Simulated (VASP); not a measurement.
Wanted: the native input for a VASP 6.6.1 run.

```
Task                   : single point
Functional             : PBE
Potentials or basis    : VASP PAW PBE potentials, release 64 (Au, In_d)
Cutoff                 : 520 eV
k mesh                 : 7 × 7 × 7
Occupations            : gaussian, width 0.015 eV
Spin                   : no spin polarisation
Further INCAR settings : ALGO = Normal; EDIFF = 1e-07
```

The structure of In2Au lies in POSCAR:

```
In2Au
1.0
    0.0000000000      3.2510000000      3.2510000000
    3.2510000000      0.0000000000      3.2510000000
    3.2510000000      3.2510000000      0.0000000000
Au In
1 2
Direct
    0.0000000000      0.0000000000      0.0000000000
    0.7500000000      0.7500000000      0.7500000000
    0.2500000000      0.2500000000      0.2500000000
```

One way to write it, as run:

INCAR

```
PREC = Accurate
ENCUT = 520
EDIFF = 1E-7
ISMEAR = 0
SIGMA = 0.015
LREAL = False
LASPH = True
NELM = 80
ALGO = Normal
ISIF = 2
LWAVE = False
LCHARG = True
GGA = PE
LELF = True
LVHAR = True
```

KPOINTS

```
regular mesh
0
Gamma
  7 7 7
```

Potentials or basis: VASP PAW PBE potentials, release 64 (Au, In_d).

The run is started by

```bash
$ cat potpaw_PBE.64/Au/POTCAR potpaw_PBE.64/In_d/POTCAR > POTCAR
$ mpirun -np 1 vasp_std > vasp.out
```

Results of the run:

| Quantity | Value |
| --- | --- |
| Pressure | 5.6 GPa |
| Band gap on the k mesh | none (metal or under the smearing width) |

Wall time 20 s on 1 thread of Intel(R) Xeon(R) Platinum 8488C (Sapphire Rapids), with other jobs on the host, peak memory 0.21 GiB.
